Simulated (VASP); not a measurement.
# YZn (Pm-3m) in VASP: a series of runs

Runs on YZn. Level: r2SCAN. Tasks: single point.

Everything below comes from runs of VASP 6.6.1. Logs are shortened: lines on timing, memory, paths and dates and some standing lists are left out, and cuts for length are marked.

### Step 1. The crystal as given

The structure is cubic, space group Pm-3m (No. 221). The conventional cell has a = 3.572 Å, b = 3.572 Å, c = 3.572 Å, α = 90.00°, β = 90.00°, γ = 90.00°. Around Y (site symmetry m-3m) lie 8 Zn at 3.09 Å. Zn (site symmetry m-3m) is surrounded by 8 Y at 3.09 Å.

### Step 2. Single point, r2SCAN

Input file POSCAR:

```
YZn
1.0
    3.5718273294      0.0000000000      0.0000000000
    0.0000000000      3.5718273294      0.0000000000
    0.0000000000      0.0000000000      3.5718273294
Y Zn
1 1
Direct
    0.0000000000      0.0000000000      0.0000000000
    0.5000000000      0.5000000000      0.5000000000
```

Input file INCAR.step1:

```
SYSTEM = YZn
PREC     = Accurate       ! precision mode
ENCUT    = 520            ! plane-wave cutoff, eV
ISMEAR   = 1              ! smearing method
SIGMA    = 0.1            ! smearing width, eV
LREAL    = .FALSE.        ! projectors in reciprocal space
LASPH    = .TRUE.         ! aspherical terms in the spheres
NELM     = 60             ! most SCF steps
NBANDS   = 18             ! bands
GGA      = PE             ! functional
ALGO     = Normal         ! electronic algorithm
EDIFF    = 1E-4           ! SCF threshold, eV
LWAVE    = .TRUE.         ! write WAVECAR
LCHARG   = .FALSE.        ! write CHGCAR
```

Input file INCAR.step2:

```
SYSTEM = YZn
PREC     = Accurate       ! precision mode
ENCUT    = 520            ! plane-wave cutoff, eV
EDIFF    = 1E-7           ! SCF threshold, eV
ISMEAR   = 1              ! smearing method
SIGMA    = 0.1            ! smearing width, eV
LREAL    = .FALSE.        ! projectors in reciprocal space
LASPH    = .TRUE.         ! aspherical terms in the spheres
NELM     = 60             ! most SCF steps
ALGO     = Normal         ! electronic algorithm
ISIF     = 2              ! what is computed and relaxed
LWAVE    = .FALSE.        ! write WAVECAR
LCHARG   = .FALSE.        ! write CHGCAR
METAGGA  = R2SCAN         ! meta-GGA
LMIXTAU  = .TRUE.       
NBANDS   = 18             ! bands
ISTART   = 1
```

Input file KPOINTS:

```
Automatic mesh
0
G
  7 7 7
  0 0 0
```

Potentials or basis: VASP PAW PBE potentials, release 64 (Y_sv, Zn).

On the command line:

```
> cat potpaw_PBE.64/Y_sv/POTCAR potpaw_PBE.64/Zn/POTCAR > POTCAR
> cp INCAR.step1 INCAR
> mpirun -np 1 vasp_std > vasp.out
> cp INCAR.step2 INCAR
> mpirun -np 1 vasp_std > vasp.out
```

OUTCAR:

```text
SYSTEM = YZn
   PREC = Accurate
   ENCUT = 520
   EDIFF = 1E-7
   ISMEAR = 1
   LREAL = .FALSE.
   LASPH = .TRUE.
   NELM = 60
   ISIF = 2
   METAGGA = R2SCAN
   ISTART = 1

 ion  position               nearest neighbor table
   1  0.000  0.000  0.000-   2 3.09   2 3.09   2 3.09   2 3.09   2 3.09   2 3.09   2 3.09   2 3.09

   2  0.500  0.500  0.500-   1 3.09   1 3.09   1 3.09   1 3.09   1 3.09   1 3.09   1 3.09   1 3.09

  LATTYP: Found a simple cubic cell.
 ALAT       =     3.5718273294

  Lattice vectors:

 A1 = (   3.5718273294,   0.0000000000,   0.0000000000)
 A2 = (   0.0000000000,   3.5718273294,   0.0000000000)
 A3 = (   0.0000000000,   0.0000000000,   3.5718273294)

Analysis of symmetry for initial positions (statically):
=====================================================================
 Subroutine PRICEL returns:
 Original cell was already a primitive cell.

 Routine SETGRP: Setting up the symmetry group for a
 simple cubic supercell.

 Subroutine GETGRP returns: Found 48 space group operations
 (whereof 48 operations were pure point group operations)
 out of a pool of 48 trial point group operations.

The static configuration has the point symmetry O_h .

Analysis of symmetry for dynamics (positions and initial velocities):
=====================================================================
 Subroutine PRICEL returns:
 Original cell was already a primitive cell.

 Routine SETGRP: Setting up the symmetry group for a
 simple cubic supercell.

 Subroutine GETGRP returns: Found 48 space group operations
 (whereof 48 operations were pure point group operations)
 out of a pool of 48 trial point group operations.

The dynamic configuration has the point symmetry O_h .

 Subroutine INISYM returns: Found 48 space group operations
 (whereof 48 operations are pure point group operations),
 and found     1 'primitive' translations

----------------------------------------------------------------------------------------

                                     Primitive cell

  volume of cell :      45.5692

  direct lattice vectors                    reciprocal lattice vectors
     3.571827329  0.000000000  0.000000000     0.279968741  0.000000000  0.000000000
     0.000000000  3.571827329  0.000000000     0.000000000  0.279968741  0.000000000
     0.000000000  0.000000000  3.571827329     0.000000000  0.000000000  0.279968741

  length of vectors
     3.571827329  3.571827329  3.571827329     0.279968741  0.279968741  0.279968741

  position of ions in fractional coordinates (direct lattice)
[... 74 lines left out ...]
   EDIFF  = 0.1E-06   stopping-criterion for ELM
   LREAL  =      F    real-space projection
   EDIFFG = 0.1E-05   stopping-criterion for IOM
   NSW    =      0    number of steps for IOM
   IBRION =     -1    ionic relax: 0-MD 1-quasi-New 2-CG
   NFREE  =      0    steps in history (QN), initial steepest desc. (CG)
   ISIF   =      2    stress and relaxation
   ISYM   =      2    0-nonsym 1-usesym 2-fastsym
   POTIM  = 0.5000    time-step for ionic-motion
   TEBEG  =    0.0;   TEEND  =   0.0 temperature during run
   PSTRESS=    0.0 pullay stress
   NELECT =      23.0000    total number of electrons
   NUPDOWN=      -1.0000    fix difference up-down
   EMIN   =  10.00;   EMAX   =-10.00  energy-range for DOS
   EFERMI =   0.00;   METHOD = LEGACY
   ISMEAR =     1;   SIGMA  =   0.10  broadening in eV -4-tet -1-fermi 0-gaus
   EFERMI_NEDOS =   21; number of points for ismear=-14 and -15
   IALGO  =     38    algorithm
   IMIX   =      4    mixing-type and parameters
     AMIX     =   0.40;   BMIX     =  1.00
     AMIX_MAG =   1.60;   BMIX_MAG =  1.00
  volume/ion in A,a.u.               =      22.78       153.76
  Fermi-wavevector in a.u.,A,eV,Ry     =   1.303448  2.463159 23.115975  1.698976
  Thomas-Fermi vector in A             =   2.434449
   LORBIT       =      0    0 simple, 1 ext, 2 COOP (PROOUT), +10 PAW based schemes
   METAGGA = R2SCAN    functional components
   LHFCALC =     F    Hartree Fock is set to
   AEXX    =    0.0000 exact exchange contribution
   IVDW    =     0    specifies the selected vdW correction
   LEPSILON=     F    determine dielectric tensor
   LRPA    =     F    only Hartree local field effects (RPA)
 non-spin polarized calculation
 Methfessel and Paxton  Order N= 1 SIGMA  =   0.10
  energy-cutoff  :      520.00
  volume of cell :       45.57
 maximum number of plane-waves:      1243
 NGX is ok and might be reduce to    28
   NGX = 13   NGY = 13   NGZ = 13

 number of electron      22.9999993 magnetization

 Free energy of the ion-electron system (eV)
  ---------------------------------------------------
  ext. energy  EPLUGINS =         0.00000000
  ---------------------------------------------------
  free energy    TOTEN  =       -30.00928616 eV

  energy without entropy =      -30.00946974  energy(sigma->0) =      -30.00934735

 E-fermi :   3.2177     XC(G=0): -11.1539

 val. band max:        3.2129494544   @ k =   0.1429   0.1429   0.0000
 cond. band min:       3.2640607128   @ k =   0.1429   0.1429   0.0000
 fundamental gap:      0.0511112584
 Fermi energy:         3.2177383488

 k-point     1 :       0.0000    0.0000    0.0000
  band No.  band energies     occupation
      1     -41.1687      2.00000
      2     -20.3565      2.00000
      3     -20.3565      2.00000
      4     -20.3565      2.00000
      5      -4.2139      2.00000
      6      -4.1715      2.00000
[... 397 lines left out ...]
      5      -4.0721      2.00000
      6      -4.0557      2.00000
[... 10 lines left out ...]
     17      10.1505      0.00000
     18      10.1505      0.00000

------------------------ aborting loop because EDIFF is reached ----------------------------------------

  FORCE on cell =-STRESS in cart. coord.  units (eV):
  Direction    XX          YY          ZZ          XY          YZ          ZX
  --------------------------------------------------------------------------------------
  -------------------------------------------------------------------------------------
  Total       -0.1312020     -0.1312020     -0.1312020      0.0000000      0.0000000     -0.0000000
  in kB       -4.6129591     -4.6129591     -4.6129591      0.0000000      0.0000000     -0.0000000
  external PRESSURE =      -4.6129591 kB  Pullay stress =       0.0000000 kB

 VOLUME and BASIS-vectors are now :
 -----------------------------------------------------------------------------
  energy-cutoff  :      520.00
  volume of cell :       45.57
      direct lattice vectors                 reciprocal lattice vectors
     3.571827329  0.000000000  0.000000000     0.279968741  0.000000000  0.000000000
     0.000000000  3.571827329  0.000000000     0.000000000  0.279968741  0.000000000
     0.000000000  0.000000000  3.571827329     0.000000000  0.000000000  0.279968741

 POSITION                                       TOTAL-FORCE (eV/Angst)
 -----------------------------------------------------------------------------------
      0.00000      0.00000      0.00000         0.000000      0.000000      0.000000
      1.78591      1.78591      1.78591         0.000000      0.000000      0.000000
 -----------------------------------------------------------------------------------
    total drift:                                0.000000      0.000000      0.000000

  FREE ENERGIE OF THE ION-ELECTRON SYSTEM (eV)
  ---------------------------------------------------
  free  energy   TOTEN  =       -30.0092861589 eV

  energy  without entropy=      -30.0094697402  energy(sigma->0) =      -30.00934735
```

OSZICAR.step1:

```text
N       E                     dE             d eps       ncg     rms          rms(c)
DAV:   1     0.108982460609E+03    0.10898E+03   -0.11451E+04   720   0.148E+03
DAV:   2    -0.338688772316E+01   -0.11237E+03   -0.10997E+03   766   0.305E+02
DAV:   3    -0.859652317444E+01   -0.52096E+01   -0.51576E+01   944   0.634E+01
DAV:   4    -0.872592356079E+01   -0.12940E+00   -0.12892E+00   988   0.730E+00
DAV:   5    -0.872796757517E+01   -0.20440E-02   -0.20433E-02   884   0.704E-01    0.283E+01
DAV:   6    -0.835114995470E+01    0.37682E+00   -0.91854E-01   908   0.120E+01    0.177E+01
DAV:   7    -0.830907303974E+01    0.42077E-01   -0.65291E-01   966   0.552E+00    0.281E+00
DAV:   8    -0.829004634609E+01    0.19027E-01   -0.10109E-01   940   0.364E+00    0.891E-01
DAV:   9    -0.828712478915E+01    0.29216E-02   -0.26180E-02   788   0.129E+00    0.175E-01
DAV:  10    -0.828695441377E+01    0.17038E-03   -0.21778E-03   784   0.270E-01    0.916E-02
DAV:  11    -0.828694381356E+01    0.10600E-04   -0.16940E-04   610   0.977E-02
   1 F= -.82869438E+01 E0= -.82868019E+01  d E =-.425689E-03
```

Wall time 43 s (1 thread of Intel Xeon 6975P-C (Granite Rapids), shared host); peak memory 0.18 GiB.

What came out:

| Property | Result |
| --- | --- |
| Free energy | -30.0093 eV |
| Pressure | -0.5 GPa |
| Band gap on the k mesh | none (metal or under the smearing width) |

Caveat: the PAW data sets were made with another functional, which shifts forces and pressure a little.

### Step 3. Single point, r2SCAN

This run uses another cell than the first one, of 23.46 Å³/atom, 1.030 times its volume.

Input file POSCAR:

```
YZn
1.0
    3.6068474776      0.0000000000      0.0000000000
    0.0000000000      3.6068474776      0.0000000000
    0.0000000000      0.0000000000      3.6068474776
Y Zn
1 1
Direct
    0.0000000000      0.0000000000      0.0000000000
    0.5000000000      0.5000000000      0.5000000000
```

Input file INCAR.step1:

```
PREC = Accurate
ENCUT = 520
ISMEAR = 1
SIGMA = 0.1
LREAL = False
LASPH = True
NELM = 80
NBANDS = 18
GGA = PE
ALGO = Normal
EDIFF = 1E-4
LWAVE = True
LCHARG = False
```

Input file INCAR.step2:

```
PREC = Accurate
ENCUT = 520
EDIFF = 1E-7
ISMEAR = 1
SIGMA = 0.1
LREAL = False
LASPH = True
NELM = 80
ALGO = Normal
ISIF = 2
LWAVE = False
LCHARG = False
METAGGA = R2SCAN
LMIXTAU = True
NBANDS = 18
ISTART = 1
```

Input file KPOINTS:

```
regular mesh
0
Gamma
  7 7 7
```

Potentials or basis: VASP PAW PBE potentials, release 64 (Y_sv, Zn).

On the command line:

```
> cat potpaw_PBE.64/Y_sv/POTCAR potpaw_PBE.64/Zn/POTCAR > POTCAR
> cp INCAR.step1 INCAR
> mpirun -np 1 vasp_std > vasp.out
> cp INCAR.step2 INCAR
> mpirun -np 1 vasp_std > vasp.out
```

OUTCAR:

```text
PREC = Accurate
   ENCUT = 520
   EDIFF = 1E-7
   ISMEAR = 1
   LREAL = False
   LASPH = True
   NELM = 80
   ISIF = 2
   METAGGA = R2SCAN
   ISTART = 1

 ion  position               nearest neighbor table
   1  0.000  0.000  0.000-   2 3.12   2 3.12   2 3.12   2 3.12   2 3.12   2 3.12   2 3.12   2 3.12

   2  0.500  0.500  0.500-   1 3.12   1 3.12   1 3.12   1 3.12   1 3.12   1 3.12   1 3.12   1 3.12

  LATTYP: Found a simple cubic cell.
 ALAT       =     3.6068474776

  Lattice vectors:

 A1 = (   3.6068474776,   0.0000000000,   0.0000000000)
 A2 = (   0.0000000000,   3.6068474776,   0.0000000000)
 A3 = (   0.0000000000,   0.0000000000,   3.6068474776)

Analysis of symmetry for initial positions (statically):
=====================================================================
 Subroutine PRICEL returns:
 Original cell was already a primitive cell.

 Routine SETGRP: Setting up the symmetry group for a
 simple cubic supercell.

 Subroutine GETGRP returns: Found 48 space group operations
 (whereof 48 operations were pure point group operations)
 out of a pool of 48 trial point group operations.

The static configuration has the point symmetry O_h .

[... 155 lines left out ...]
  energy without entropy =      -29.99782894  energy(sigma->0) =      -29.99759547

 E-fermi :   3.0694     XC(G=0): -11.0126

 val. band max:        3.0616964772   @ k =   0.1429   0.1429   0.0000
 cond. band min:       3.1182633596   @ k =   0.1429   0.1429   0.0000
 fundamental gap:      0.0565668824
 Fermi energy:         3.0694484717

 k-point     1 :       0.0000    0.0000    0.0000
  band No.  band energies     occupation
      1     -41.4117      2.00000
      2     -20.6022      2.00000
      3     -20.6022      2.00000
      4     -20.6022      2.00000
      5      -4.2746      2.00000
      6      -4.2746      2.00000
[... 397 lines left out ...]
      5      -4.1862      2.00000
      6      -4.1713      2.00000
[... 10 lines left out ...]
     17       9.7709      0.00000
     18       9.7709      0.00000

------------------------ aborting loop because EDIFF is reached ----------------------------------------

  FORCE on cell =-STRESS in cart. coord.  units (eV):
  Direction    XX          YY          ZZ          XY          YZ          ZX
  --------------------------------------------------------------------------------------
  -------------------------------------------------------------------------------------
  Total       -0.6605399     -0.6605399     -0.6605399     -0.0000000     -0.0000000      0.0000000
  in kB      -22.5541402    -22.5541402    -22.5541402     -0.0000000     -0.0000000      0.0000000
  external PRESSURE =     -22.5541402 kB  Pullay stress =       0.0000000 kB

 VOLUME and BASIS-vectors are now :
 -----------------------------------------------------------------------------
  energy-cutoff  :      520.00
  volume of cell :       46.92
      direct lattice vectors                 reciprocal lattice vectors
     3.606847478  0.000000000  0.000000000     0.277250426  0.000000000  0.000000000
     0.000000000  3.606847478  0.000000000     0.000000000  0.277250426  0.000000000
     0.000000000  0.000000000  3.606847478     0.000000000  0.000000000  0.277250426

 POSITION                                       TOTAL-FORCE (eV/Angst)
 -----------------------------------------------------------------------------------
      0.00000      0.00000      0.00000         0.000000      0.000000      0.000000
      1.80342      1.80342      1.80342         0.000000      0.000000      0.000000
 -----------------------------------------------------------------------------------
    total drift:                                0.000000      0.000000      0.000000

  FREE ENERGIE OF THE ION-ELECTRON SYSTEM (eV)
  ---------------------------------------------------
  free  energy   TOTEN  =       -29.9974787305 eV

  energy  without entropy=      -29.9978289420  energy(sigma->0) =      -29.99759547
```

OSZICAR.step1:

```text
N       E                     dE             d eps       ncg     rms          rms(c)
DAV:   1     0.113067079916E+03    0.11307E+03   -0.11797E+04   720   0.151E+03
DAV:   2    -0.319757672632E+01   -0.11626E+03   -0.11342E+03   766   0.312E+02
DAV:   3    -0.860848214924E+01   -0.54109E+01   -0.53794E+01   930   0.635E+01
DAV:   4    -0.872965175452E+01   -0.12117E+00   -0.12091E+00   984   0.720E+00
DAV:   5    -0.873075664982E+01   -0.11049E-02   -0.11042E-02   892   0.654E-01    0.272E+01
DAV:   6    -0.834791445616E+01    0.38284E+00   -0.89779E-01   896   0.115E+01    0.170E+01
DAV:   7    -0.830279271670E+01    0.45122E-01   -0.65625E-01   962   0.521E+00    0.304E+00
DAV:   8    -0.828574493211E+01    0.17048E-01   -0.94441E-02   934   0.339E+00    0.863E-01
DAV:   9    -0.828248861198E+01    0.32563E-02   -0.26995E-02   784   0.130E+00    0.227E-01
DAV:  10    -0.828233632566E+01    0.15229E-03   -0.21001E-03   790   0.263E-01    0.135E-01
DAV:  11    -0.828233281580E+01    0.35099E-05   -0.15855E-04   616   0.962E-02
   1 F= -.82823328E+01 E0= -.82821885E+01  d E =-.433020E-03
```

Run time: 34 s. Hardware: 1 thread of Intel Xeon 6975P-C (Granite Rapids), shared host; peak memory 0.18 GiB.

Results:

```
Free energy            : -29.9975 eV
Pressure               : -2.3 GPa
Band gap on the k mesh : none (metal or under the smearing width)
```

Caveat: the PAW data sets were made with another functional, which shifts forces and pressure a little.

### Step 4. Single point, r2SCAN

This run uses another cell than the first one, of 24.14 Å³/atom, 1.059 times its volume.

Input file POSCAR:

```
YZn
1.0
    3.6412004735      0.0000000000      0.0000000000
    0.0000000000      3.6412004735      0.0000000000
    0.0000000000      0.0000000000      3.6412004735
Y Zn
1 1
Direct
    0.0000000000      0.0000000000      0.0000000000
    0.5000000000      0.5000000000      0.5000000000
```

Input file INCAR.step1:

```
SYSTEM = YZn
ALGO = Normal
EDIFF = 1E-4
ENCUT = 520
GGA = PE
ISMEAR = 1
LASPH = .True.
LCHARG = .False.
LREAL = .False.
LWAVE = .True.
NBANDS = 18
NELM = 100
PREC = Accurate
SIGMA = 0.1
```

Input file INCAR.step2:

```
SYSTEM = YZn
ALGO = Normal
EDIFF = 1E-7
ENCUT = 520
ISIF = 2
ISMEAR = 1
ISTART = 1
LASPH = .True.
LCHARG = .False.
LMIXTAU = .True.
LREAL = .False.
LWAVE = .False.
METAGGA = R2SCAN
NBANDS = 18
NELM = 100
PREC = Accurate
SIGMA = 0.1
```

Input file KPOINTS:

```
k-points
0
Gamma
  7 7 7
  0 0 0
```

On the command line:

```
> cat potpaw_PBE.64/Y_sv/POTCAR potpaw_PBE.64/Zn/POTCAR > POTCAR
> cp INCAR.step1 INCAR
> mpirun -np 1 vasp_std > vasp.out
> cp INCAR.step2 INCAR
> mpirun -np 1 vasp_std > vasp.out
```

Wall time 33 s (1 thread of Intel Xeon 6975P-C (Granite Rapids), shared host); peak memory 0.19 GiB.

It converged, with:

```
Free energy            : -29.9716 eV
Pressure               : -3.8 GPa
Band gap on the k mesh : none (metal or under the smearing width)
```

Levels at points of the mesh, in eV from the Fermi level:
| k point | band 7 | band 8 | band 9 | band 10 | band 11 | band 12 | band 13 | band 14 | band 15 | band 16 |
| --- | --- | --- | --- | --- | --- | --- | --- | --- | --- | --- |
| (0.00, 0.00, 0.00) | -7.24 | -7.11 | -7.11 | -7.11 | 0.09 | 0.09 | 4.25 | 4.25 | 4.25 | 4.60 |

Caveat: the PAW data sets were made with another functional, which shifts forces and pressure a little.

### Step 5. The runs side by side

| cell | gap on the mesh (eV) | pressure (GPa) |
| --- | --- | --- |
| Pm-3m, 22.78 Å³/atom | none | -0.5 |
| Pm-3m, 23.46 Å³/atom | none | -2.3 |
| Pm-3m, 24.14 Å³/atom | none | -3.8 |

Alike in all rows: task single point; level r2SCAN; potentials or basis VASP PAW PBE potentials, release 64 (Y_sv, Zn); no spin polarisation; k mesh 7 × 7 × 7; cutoff (eV) 520; smearing methfessel-paxton 0.1 eV.

Every run on the cell as given and a fine mesh finds a metal.

Caveats: the PAW data sets were made with another functional, which shifts forces and pressure a little.

Total energies depend on the potentials used, so only differences within one code and one set of settings carry meaning.
